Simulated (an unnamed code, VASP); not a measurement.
# TiOs in two plane-wave programs

Aim: how closely do two programs agree when they are given the same cell, functional and k mesh?

Program: the unnamed code. Level of theory: plane waves, with VASP 6.6.1 beside it; relaxation of cell and atoms at PBE. Results are calculated unless marked as measured.

**1. The structure**

Symmetry: Pm-3m, No. 221, cubic system. The conventional cell has a = 3.080 Å, b = 3.080 Å, c = 3.080 Å, α = 90.00°, β = 90.00°, γ = 90.00°. Nearest to Os lie 8 Ti at 2.67 Å. Nearest to Ti lie 8 Os at 2.67 Å. Farther neighbours are not listed.

**2. The unnamed code: relaxation of cell and atoms, PBE**

The unnamed code runs on its default PAW (the set named soft_2) files.

The relaxed volume is the usual yardstick between codes: its relative difference is about their pressure difference at one cell divided by the bulk modulus.

input.yaml

```yaml
crystal:
  lattice:
    - [3.08, 0.0, 0.0]
    - [0.0, 3.08, 0.0]
    - [0.0, 0.0, 3.08]
  atoms:
    - { symbol: Os, position: [0.0, 0.0, 0.0] }
    - { symbol: Ti, position: [0.5, 0.5, 0.5] }
hamiltonian:
  xc: pbe
  pseudopotentials: { kind: paw }
kpoints:
  mp_grid: { grid: [7, 7, 7] }
scf:
  occupations: { method: fermi_dirac, width: 0.05 }
relax:
  f_tol: 0.01
  max_steps: 60
  cell: { stress_tol: 0.05 }
output:
  forces: true
  stress: true
```

Command:

```bash
$ dft run input.yaml --threads 4 --pin off --max-ram 9216MiB --backend cpu --events-out ev --progress --plain --runs-dir out
```

Numbers of over 12 decimals in the logs are rounded to 6 here.

What it wrote:

```text
Engine: dft, aarch64-unknown-linux-gnu
Pseudopotentials: kind: paw
Pseudopotential: Os, paw, valence charge 16, recommended cutoff 420 eV (normal), Os.paw
Pseudopotential: Ti, paw, valence charge 12, recommended cutoff 420 eV (normal), Ti.paw
Functional definition: PBE
  parameter kappa = 0.804
  parameter beta = 0.066725
  exchange = pbe_x(kappa = kappa, mu = beta*pi^2/3)
  correlation = pbe_c(beta = beta)
Crystal: 2 atoms, lattice volume = 29.218 Å³
Basis set: ecut = 420 eV, 587 PW (Γ), exchange–correlation on 48×48×48 points (8 copies of the dense FFT grid, shifted against one another)
Bands: 18, of which v1, the nominal top of the filled ones, is band 14 counted from 1 (13 counted from 0)
Symmetry: 48 space group operations
Space group: Pm-3m (ITA 221), of the structure as read, at distance tolerance 3.1e-5 Å
k-points: 20 of 343
Non-local potential: Os, projectors of the file, l = 0: 3, l = 1: 2, l = 2: 2, l = 3: 1
Non-local potential: Ti, projectors of the file, l = 0: 3, l = 1: 2, l = 2: 3, l = 3: 1
PAW form: soft (Blöchl's): semilocal exchange-correlation on the pseudo side does not see the compensation charge
PAW one-centre angular grid: Os, 590 points (default); XC on 64 Gauss nodes
PAW one-centre angular grid: Ti, 590 points (default); XC on 64 Gauss nodes
Initial density: superposition of atomic densities (neutral atoms: chi_scale 0, normalization atom), corrected by the library's trained network
Initial wavefunctions: pseudopotential atomic-orbital guess
Functional: x = pbe(κ = 0.804, μ = 0.219515), c = pbe(β = 0.066725)
SCF iter   1: F=—  HF=-13885.606281 eV  |F-HF|=—  |Δ(HF+E_count)|=         —  Δρ=4.30e-3  dr2=9.14e-3  ethr=1.77e-3  ⟨swp⟩=3.9  Hψ=1442  notcnv=0
preconditioner: auto → none  [insulator: Δε(μ)=0.217 eV  Ē_g=4.936 eV  σ=0.050 eV  W_gap=0.52  n_scr=6 (ndim 8)  ℏωp=23.8 eV  f_vac=0.000  D(μ)=0.42/eV (n_scr^D=0)  ε∞_Penn≈24.2]
SCF iter   2: F=—  HF=-13885.605941 eV  |F-HF|=—  |Δ(HF+E_count)|=   3.41e-4  Δρ=1.61e-3  dr2=1.13e-3  ethr=3.26e-5  ⟨swp⟩=1.0  Hψ=520  notcnv=0
SCF iter   3: F=—  HF=-13885.605915 eV  |F-HF|=—  |Δ(HF+E_count)|=   2.56e-5  Δρ=1.97e-4  dr2=6.28e-6  ethr=4.02e-6  ⟨swp⟩=2.0  Hψ=400  notcnv=0
SCF iter   4: F=—  HF=-13885.605920 eV  |F-HF|=—  |Δ(HF+E_count)|=   4.95e-6  Δρ=6.17e-5  dr2=2.90e-7  ethr=2.24e-8  ⟨swp⟩=2.0  Hψ=488  notcnv=0
iter 5 did not close the SCF: its close was put off for the readings that it lacked (scf_convergence_deferred on its scf_iter line)
SCF iter   5: F=-13885.605920 eV  HF=-13885.605920 eV  |F-HF|=1.97e-9  |Δ(HF+E_count)|=   3.28e-7  Δρ=5.24e-6  dr2=1.88e-9  ethr=1.04e-9  ⟨swp⟩=2.2  Hψ=514  notcnv=0
SCF iter   6: F=-13885.605920 eV  HF=-13885.605920 eV  |F-HF|=2.36e-11  |Δ(HF+E_count)|=   2.31e-9  Δρ=5.60e-7  dr2=5.24e-11  ethr=6.72e-12  ⟨swp⟩=1.9  Hψ=1052  notcnv=0
SCF 1 converged in 6 iterations: F = -13885.605920 eV  dr2 = 5.24e-11
  greatest PAW one-centre occupation: 1.000 electrons in one spin orbital (limit 2), on the Os atom at site 0 (counted from 0), in its partial waves of l = 0
relax step   1: F+E_penalty+E_count = -13885.60592027 eV  Δ(F+E_penalty+E_count) = +0.000e0 eV  max|allowed force component| = 8.086e-30 eV/Å  Δτ_max = 0.0000 Å  P = +4.123 GPa  Ω = 29.218 Å³  (6 SCF iters, dr2 threshold 1.00e-7 eV, accepted)
[...]
relax step   2: F+E_penalty+E_count = -13885.60302689 eV  Δ(F+E_penalty+E_count) = +2.893e-3 eV  max|allowed force component| = 3.320e-30 eV/Å  Δτ_max = 0.0000 Å  P = -4.616 GPa  Ω = 30.275 Å³  energy of the carried Pulay correction = -3.706e-4 eV  (6 SCF iters, dr2 threshold 2.00e-7 eV, rejected (line search))
[...]
relax step   3: F+E_penalty+E_count = -13885.61175960 eV  Δ(F+E_penalty+E_count) = -5.839e-3 eV  max|allowed force component| = 5.456e-30 eV/Å  Δτ_max = 0.0000 Å  P = -0.126 GPa  Ω = 29.708 Å³  energy of the carried Pulay correction = -1.732e-4 eV  (6 SCF iters, accepted)
[...]
relax step   4: F+E_penalty+E_count = -13885.61177079 eV  Δ(F+E_penalty+E_count) = -1.119e-5 eV  max|allowed force component| = 4.497e-29 eV/Å  Δτ_max = 0.0000 Å  P = -0.000 GPa  Ω = 29.692 Å³  energy of the carried Pulay correction = -1.679e-4 eV  (6 SCF iters, dr2 threshold 3.94e-8 eV, accepted)
[...]
relax step   5: F+E_penalty+E_count = -13885.61193692 eV  Δ(F+E_penalty+E_count) = -1.661e-4 eV  max|allowed force component| = 2.012e-29 eV/Å  Δτ_max = 0.0000 Å  P = -0.010 GPa  Ω = 29.692 Å³  stress off target by 1.04e-2 GPa  SCF on the basis re-selected at this cell (its energy is not comparable with the rows above)  (9 SCF iters)
basis re-selected at this cell: Δ(F+E_penalty+E_count) = -1.661e-4 eV, ΔP = -0.010 GPa vs the last step (what re-selecting the basis moved, of the pressure what is left beyond the Pulay correction that the steps carried, after the strain that the cell walked since its last selection, with what the two solves' SCF thresholds leave and, on support functions, any second-order correction that the steps lacked; it is no m [...]
SCF converged after 9 iterations
Free energy (F): -13885.611937 eV
Harris-Foulkes:  -13885.611937 eV  (|F-HF|=1.09e-11)
Internal energy: -13885.608589 eV  (E = F + TS)
E sigma→0 (E₀):  -13885.610263 eV
Entropy (-TS):   -0.003348 eV (-1.674 meV/atom)
Fermi energy:    19.936168 eV
--- Per-component energies (eV) ---
  E_band       = -235.272009
  E_kinetic    = 835.507687
  E_local      = -1604.652493  (includes V_loc(G=0)·N_el)
  E_nonlocal   = 3.835232
  E_hartree    = 658.274997
  E_xc         = -365.291701
  E_vxc        = -407.477608  (∫ρ·V_xc dr)
  E_paw        = -10058.498938  (= ΣΔE_a)
  E_vpaw       = -379.034857  (= ΣTr[D̂ρ^β])
  E_aug_tail   = 0.000035  (compensation charges beyond the density's cutoff)
  E_ewald      = -3354.783409
  E_smearing   = -0.003348  (= −TS)
  E_closure    = -0.000000  (closes the sum)
  Σ components = -13885.611937   (vs F -13885.611937, Δ=0.00e0)
--- Forces (eV/Å), atoms counted from 1 ---
  atom   1  Os     0.00000000    -0.00000000    -0.00000000
  atom   2  Ti     0.00000000    -0.00000000     0.00000000
  max |Σ_I F_I| component: 4.39e-29 eV/Å
--- Stress (GPa, compression-positive) ---
       -0.010443       0.000000      -0.000000
        0.000000      -0.010443      -0.000000
       -0.000000      -0.000000      -0.010443
  P = ⅓ Tr σ = -0.0104 GPa (-0.104 kbar)
--- Relaxed structure (4 steps of the walk, 3 accepted, 1 SCFs on fresh bases) ---
  F+E_penalty+E_count = -13885.61193692 eV   max|allowed force component| = 2.012e-29 eV/Å   (the final SCF, on the basis selected at the relaxed cell)
  cell:  # Å, volume = 29.6925 Å³
    - [3.096580, 0, 0]
    - [0, 3.096580, 0.0]
    - [0, 0.0, 3.096580]
  atoms:
    - { symbol: Os, position: [0, 0, 0] }
    - { symbol: Ti, position: [0.500000, 0.500000, 0.500000] }
```

Elapsed: 2.1 s, on 4 threads of Arm Neoverse V1, shared host; peak memory 0.32 GiB; 5.2 s of CPU time.

**3. VASP: relaxation of cell and atoms, PBE**

The same cell, functional, mesh and smearing now go to VASP, with its own data sets and cutoff.

Lines of VASP's logs that name or quote its potential files are left out.

INCAR

```
SYSTEM = TiOs
PREC = Accurate
ENCUT = 520
EDIFF = 1E-06
NELM = 100
ISMEAR = -1
SIGMA = 0.05
LREAL = .FALSE.
ALGO = Normal
GGA = PE
NBANDS = 16
LORBIT = 11
LWAVE = .FALSE.
LCHARG = .FALSE.
KPAR = 2
IBRION = 2
NSW = 60
ISIF = 3
EDIFFG = -0.01
```

POSCAR

```
TiOs
1.0
    3.0800000000      0.0000000000      0.0000000000
    0.0000000000      3.0800000000      0.0000000000
    0.0000000000      0.0000000000      3.0800000000
Os Ti
1 1
Direct
    0.0000000000      0.0000000000      0.0000000000
    0.5000000000      0.5000000000      0.5000000000
```

KPOINTS

```
Automatic mesh
0
Gamma
7 7 7
0 0 0
```

The projector-augmented-wave data sets are Os and Ti_sv (PBE family, release 64).

Command:

```bash
$ mpirun -np 2 vasp_std
```

What it wrote:

```text
[banner, memory and clock lines left out]
running    2 mpi-ranks, on    1 nodes
 distrk:  each k-point on    1 cores,    2 groups
 distr:  one band on    1 cores,    1 groups

 POSCAR found type information on POSCAR OsTi
 POSCAR found :  2 types and       2 ions
 LDA part: xc-table for (Slater+PW92), standard interpolation
 POSCAR, INCAR and KPOINTS ok, starting setup
 FFT: planning ... GRIDC
 FFT: planning ... GRID_SOFT
 FFT: planning ... GRID
 WAVECAR not read
 entering main loop
       N       E                     dE             d eps       ncg     rms          rms(c)
DAV:   1     0.177255481481E+03    0.17726E+03   -0.10556E+04   656   0.144E+03
DAV:   2    -0.629557690665E+01   -0.18355E+03   -0.17791E+03   696   0.412E+02
DAV:   3    -0.219037483774E+02   -0.15608E+02   -0.15437E+02  1048   0.106E+02
DAV:   4    -0.225374626654E+02   -0.63371E+00   -0.63325E+00   728   0.176E+01
DAV:   5    -0.225620578764E+02   -0.24595E-01   -0.24593E-01   880   0.293E+00    0.155E+01
DAV:   6    -0.213006496458E+02    0.12614E+01   -0.11063E+01   744   0.340E+01    0.106E+01
DAV:   7    -0.207088846708E+02    0.59176E+00   -0.56853E+00   872   0.189E+01    0.437E+00
DAV:   8    -0.205034662679E+02    0.20542E+00   -0.11957E+00   712   0.111E+01    0.135E+00
DAV:   9    -0.205031906222E+02    0.27565E-03   -0.81744E-02   760   0.377E+00    0.389E-01
DAV:  10    -0.205040764748E+02   -0.88585E-03   -0.58747E-03   888   0.688E-01    0.173E-01
DAV:  11    -0.205042058241E+02   -0.12935E-03   -0.54143E-04   728   0.235E-01    0.476E-02
DAV:  12    -0.205041816233E+02    0.24201E-04   -0.55625E-05   840   0.760E-02    0.131E-02
DAV:  13    -0.205041826496E+02   -0.10263E-05   -0.73730E-06   680   0.255E-02    0.618E-03
DAV:  14    -0.205041829303E+02   -0.28071E-06   -0.13498E-06   456   0.134E-02
   1 F= -.20504183E+02 E0= -.20502408E+02  d E =-.205042E+02
 curvature:   0.00 expect dE= 0.000E+00 dE for cont linesearch  0.000E+00
 trial: gam= 0.00000 g(F)=  0.000E+00 g(S)=  0.361E-01 ort = 0.000E+00 (trialstep = 0.100E+01)
 search vector abs. value=  0.361E-01
 bond charge predicted
       N       E                     dE             d eps       ncg     rms          rms(c)
DAV:   1    -0.209862503453E+02   -0.48207E+00   -0.12007E+01   664   0.435E+01    0.695E+00
DAV:   2    -0.207743136899E+02    0.21194E+00   -0.44674E+00   800   0.228E+01    0.404E+00
DAV:   3    -0.204888783825E+02    0.28544E+00   -0.21005E+00   848   0.101E+01    0.160E+00
DAV:   4    -0.204657128807E+02    0.23166E-01   -0.26247E-01   792   0.485E+00    0.543E-01
DAV:   5    -0.204729482137E+02   -0.72353E-02   -0.19961E-02   872   0.125E+00    0.296E-01
DAV:   6    -0.204769079660E+02   -0.39598E-02   -0.55580E-03   960   0.312E-01    0.268E-01
DAV:   7    -0.204795098364E+02   -0.26019E-02   -0.16955E-03   768   0.297E-01    0.156E-01
DAV:   8    -0.204805730768E+02   -0.10632E-02   -0.35454E-03  1048   0.378E-01    0.231E-02
DAV:   9    -0.204805829117E+02   -0.98349E-05   -0.13910E-04   640   0.764E-02    0.233E-02
DAV:  10    -0.204805962895E+02   -0.13378E-04   -0.40131E-05   968   0.409E-02    0.684E-03
DAV:  11    -0.204805967233E+02   -0.43383E-06   -0.47802E-06   680   0.141E-02
   2 F= -.20480597E+02 E0= -.20479046E+02  d E =0.235862E-01
 trial-energy change:    0.023586  1 .order    0.022497   -0.036140    0.081134
 step:   0.2965(harm=  0.3082)  dis= 0.00000  next Energy=   -20.509513 (dE=-0.533E-02)
 bond charge predicted
       N       E                     dE             d eps       ncg     rms          rms(c)
DAV:   1    -0.207462202827E+02   -0.26562E+00   -0.58357E+00   664   0.294E+01    0.462E+00
DAV:   2    -0.205666129977E+02    0.17961E+00   -0.11544E+00   776   0.126E+01    0.207E+00
DAV:   3    -0.205299291542E+02    0.36684E-01   -0.66761E-01   832   0.583E+00    0.147E+00
DAV:   4    -0.205019862510E+02    0.27943E-01   -0.17551E-01   736   0.401E+00    0.387E-01
DAV:   5    -0.205061324573E+02   -0.41462E-02   -0.12755E-02   784   0.928E-01    0.189E-01
DAV:   6    -0.205079250131E+02   -0.17926E-02   -0.35908E-03   936   0.268E-01    0.180E-01
DAV:   7    -0.205091249650E+02   -0.12000E-02   -0.13527E-03   808   0.265E-01    0.790E-02
DAV:   8    -0.205094033143E+02   -0.27835E-03   -0.89869E-04   976   0.138E-01    0.320E-02
DAV:   9    -0.205094188502E+02   -0.15536E-04   -0.24220E-05   760   0.297E-02    0.269E-02
DAV:  10    -0.205094301231E+02   -0.11273E-04   -0.18487E-05   904   0.300E-02    0.868E-03
DAV:  11    -0.205094308936E+02   -0.77048E-06   -0.26605E-06   656   0.114E-02
   3 F= -.20509431E+02 E0= -.20507773E+02  d E =-.524796E-02
 curvature:  -0.15 expect dE=-0.126E-05 dE for cont linesearch -0.126E-05
 trial: gam= 0.00000 g(F)=  0.383E-69 g(S)=  0.816E-05 ort =-0.543E-03 (trialstep = 0.859E+00)
 search vector abs. value=  0.816E-05
 reached required accuracy - stopping structural energy minimisation
```

OUTCAR, selected parts (step 3):

```text
ion  position               nearest neighbor table
   1  0.000  0.000  0.000-   2 2.67   2 2.67   2 2.67   2 2.67   2 2.67   2 2.67   2 2.67   2 2.67

  LATTYP: Found a simple cubic cell.
 ALAT       =     3.0800000000

 Subroutine GETGRP returns: Found 48 space group operations
 (whereof 48 operations were pure point group operations)

The static configuration has the point symmetry O_h .

 Found     20 irreducible k-points:

   k-points           NKPTS =     20   k-points in BZ     NKDIM =     20   number of bands    NBANDS=     16

   dimension x,y,z NGX =    24 NGY =   24 NGZ =   24
   dimension x,y,z NGXF=    48 NGYF=   48 NGZF=   48

   ENCUT  =  520.0 eV  38.22 Ry    6.18 a.u.   5.73  5.73  5.73*2*pi/ulx,y,z

   NELECT =      20.0000    total number of electrons

 k-points in reciprocal lattice and weights: Automatic mesh
   0.00000000  0.00000000  0.00000000       0.003
   0.14285714  0.00000000  0.00000000       0.017
   0.28571429  0.00000000  0.00000000       0.017
   0.42857143  0.00000000  0.00000000       0.017
   0.14285714  0.14285714  0.00000000       0.035
   0.28571429  0.14285714  0.00000000       0.070
   0.42857143  0.14285714  0.00000000       0.070
   0.28571429  0.28571429  0.00000000       0.035
   0.42857143  0.28571429  0.00000000       0.070
[...]
0.42857143  0.42857143  0.28571429       0.070
   0.42857143  0.42857143  0.42857143       0.023

 average (electrostatic) potential at core
       1 -42.8744       2 -71.9221

 E-fermi :   9.1941

 k-point     1 :       0.0000    0.0000    0.0000
  band No.  band energies     occupation
    ...
      6       4.0654      2.00000
      7       4.0654      2.00000
      8       7.9123      2.00000
      9       7.9123      2.00000
     10       7.9123      2.00000
     11      11.0172      0.00000
     12      11.0172      0.00000
     13      12.7734      0.00000
     14      12.7734      0.00000
     15      12.7734      0.00000
    ...

 k-point     2 :       0.1429    0.0000    0.0000
  band No.  band energies     occupation
    ...
      6       4.2716      2.00000
      7       4.3821      2.00000
      8       7.8378      2.00000
      9       7.8378      2.00000
     10       8.0714      2.00000
     11      10.6002      0.00000
     12      11.1631      0.00000
     13      11.9746      0.00000
     14      11.9746      0.00000
     15      12.5217      0.00000
    ...

 k-point     3 :       0.2857    0.0000    0.0000
  band No.  band energies     occupation
    ...
      6       4.8414      2.00000
      7       5.1400      2.00000
      8       7.6978      2.00000
      9       7.6978      2.00000
     10       8.5058      2.00000
     11       9.5803      0.00088
     12      10.7278      0.00000
     13      10.7278      0.00000
     14      11.4432      0.00000
     15      11.8840      0.00000
    ...

  Total       -0.0106202     -0.0106202     -0.0106202     -0.0000000      0.0000000      0.0000000
  in kB       -0.5736182     -0.5736182     -0.5736182     -0.0000000      0.0000000      0.0000000
  external PRESSURE =      -0.5736182 kB  Pullay stress =       0.0000000 kB

  energy-cutoff  :      520.00
  volume of cell :       29.66
      direct lattice vectors                 reciprocal lattice vectors
     3.095569250 -0.000000000  0.000000000     0.323042361 -0.000000000  0.000000000
     0.000000000  3.095569250  0.000000000     0.000000000  0.323042361  0.000000000
    -0.000000000  0.000000000  3.095569250    -0.000000000  0.000000000  0.323042361

 POSITION                                       TOTAL-FORCE (eV/Angst)
 -----------------------------------------------------------------------------------
      0.00000      0.00000      0.00000         0.000000      0.000000      0.000000
      1.54778      1.54778      1.54778        -0.000000      0.000000      0.000000
 -----------------------------------------------------------------------------------
    total drift:                                0.000000      0.000000     -0.000000

  FREE ENERGIE OF THE ION-ELECTRON SYSTEM (eV)
  ---------------------------------------------------
  free  energy   TOTEN  =       -20.5094308936 eV

  energy  without entropy=      -20.5061142770  energy(sigma->0) =      -20.50777259

 reached required accuracy - stopping structural energy minimisation

 total charge
# of ion       s       p       d       tot
------------------------------------------
    1        0.674   0.603   6.037   7.314
    2        2.243   6.227   1.865  10.334
--------------------------------------------------
tot          2.917   6.830   7.902  17.649

[... 3 further parts left out ...]
```

**4. Comparison**

Known differences besides the potentials themselves: both relaxations stop at a tolerance, which leaves soft axes loose, and VASP keeps its plane-wave basis; the data sets hold 28 valence electrons in the unnamed code (default PAW (the set named soft_2) files) and 20 in VASP; the cutoff is 420 eV in the unnamed code and 520 eV in VASP; VASP leaves aspherical gradient terms in its spheres out (LASPH is not set), the unnamed code keeps them; the unnamed code adds a Pulay correction to the stress that steers its cell, VASP none. Total energies have different zeros and are not compared.

Both answers:

| quantity | unnamed code | VASP | difference |
| --- | --- | --- | --- |
| volume (Å³) | 29.69 | 29.66 | +0.10 % |
| edge a after relaxation, in the typed setting (Å) | 3.097 | 3.096 | +0.03 % |

The walks stopped with -0.01 GPa left in the unnamed code and -0.06 GPa in VASP; each walk ends within a tolerance, so the volume difference is uncertain by about these residues over the bulk modulus, most in soft cells.

**5. Outcome**

| Item | Value |
| --- | --- |
| difference in volume (relaxation of cell and atoms, PBE) | 0.098 % |

In words: The difference in volume is 0.098 % (relaxation of cell and atoms, PBE), within the 1.2 % picked in this series as the mark of a large difference, as far as the stopping tolerances let one tell. How closely two codes agree says nothing of how well the functional describes the real material.

[Lines on the potential files, build, host, timing and source positions are cut from VASP's logs without a mark.]

[Logs are printed without paths, hosts, clocks, repeated set-up lines and the standing remarks that a program may print on its own settings, such as how far it seeks lower states.]

[Hosts, paths, dates, database ids (printed as entryN), source tags and the programs' standing remarks are cut or masked in the printed files.]
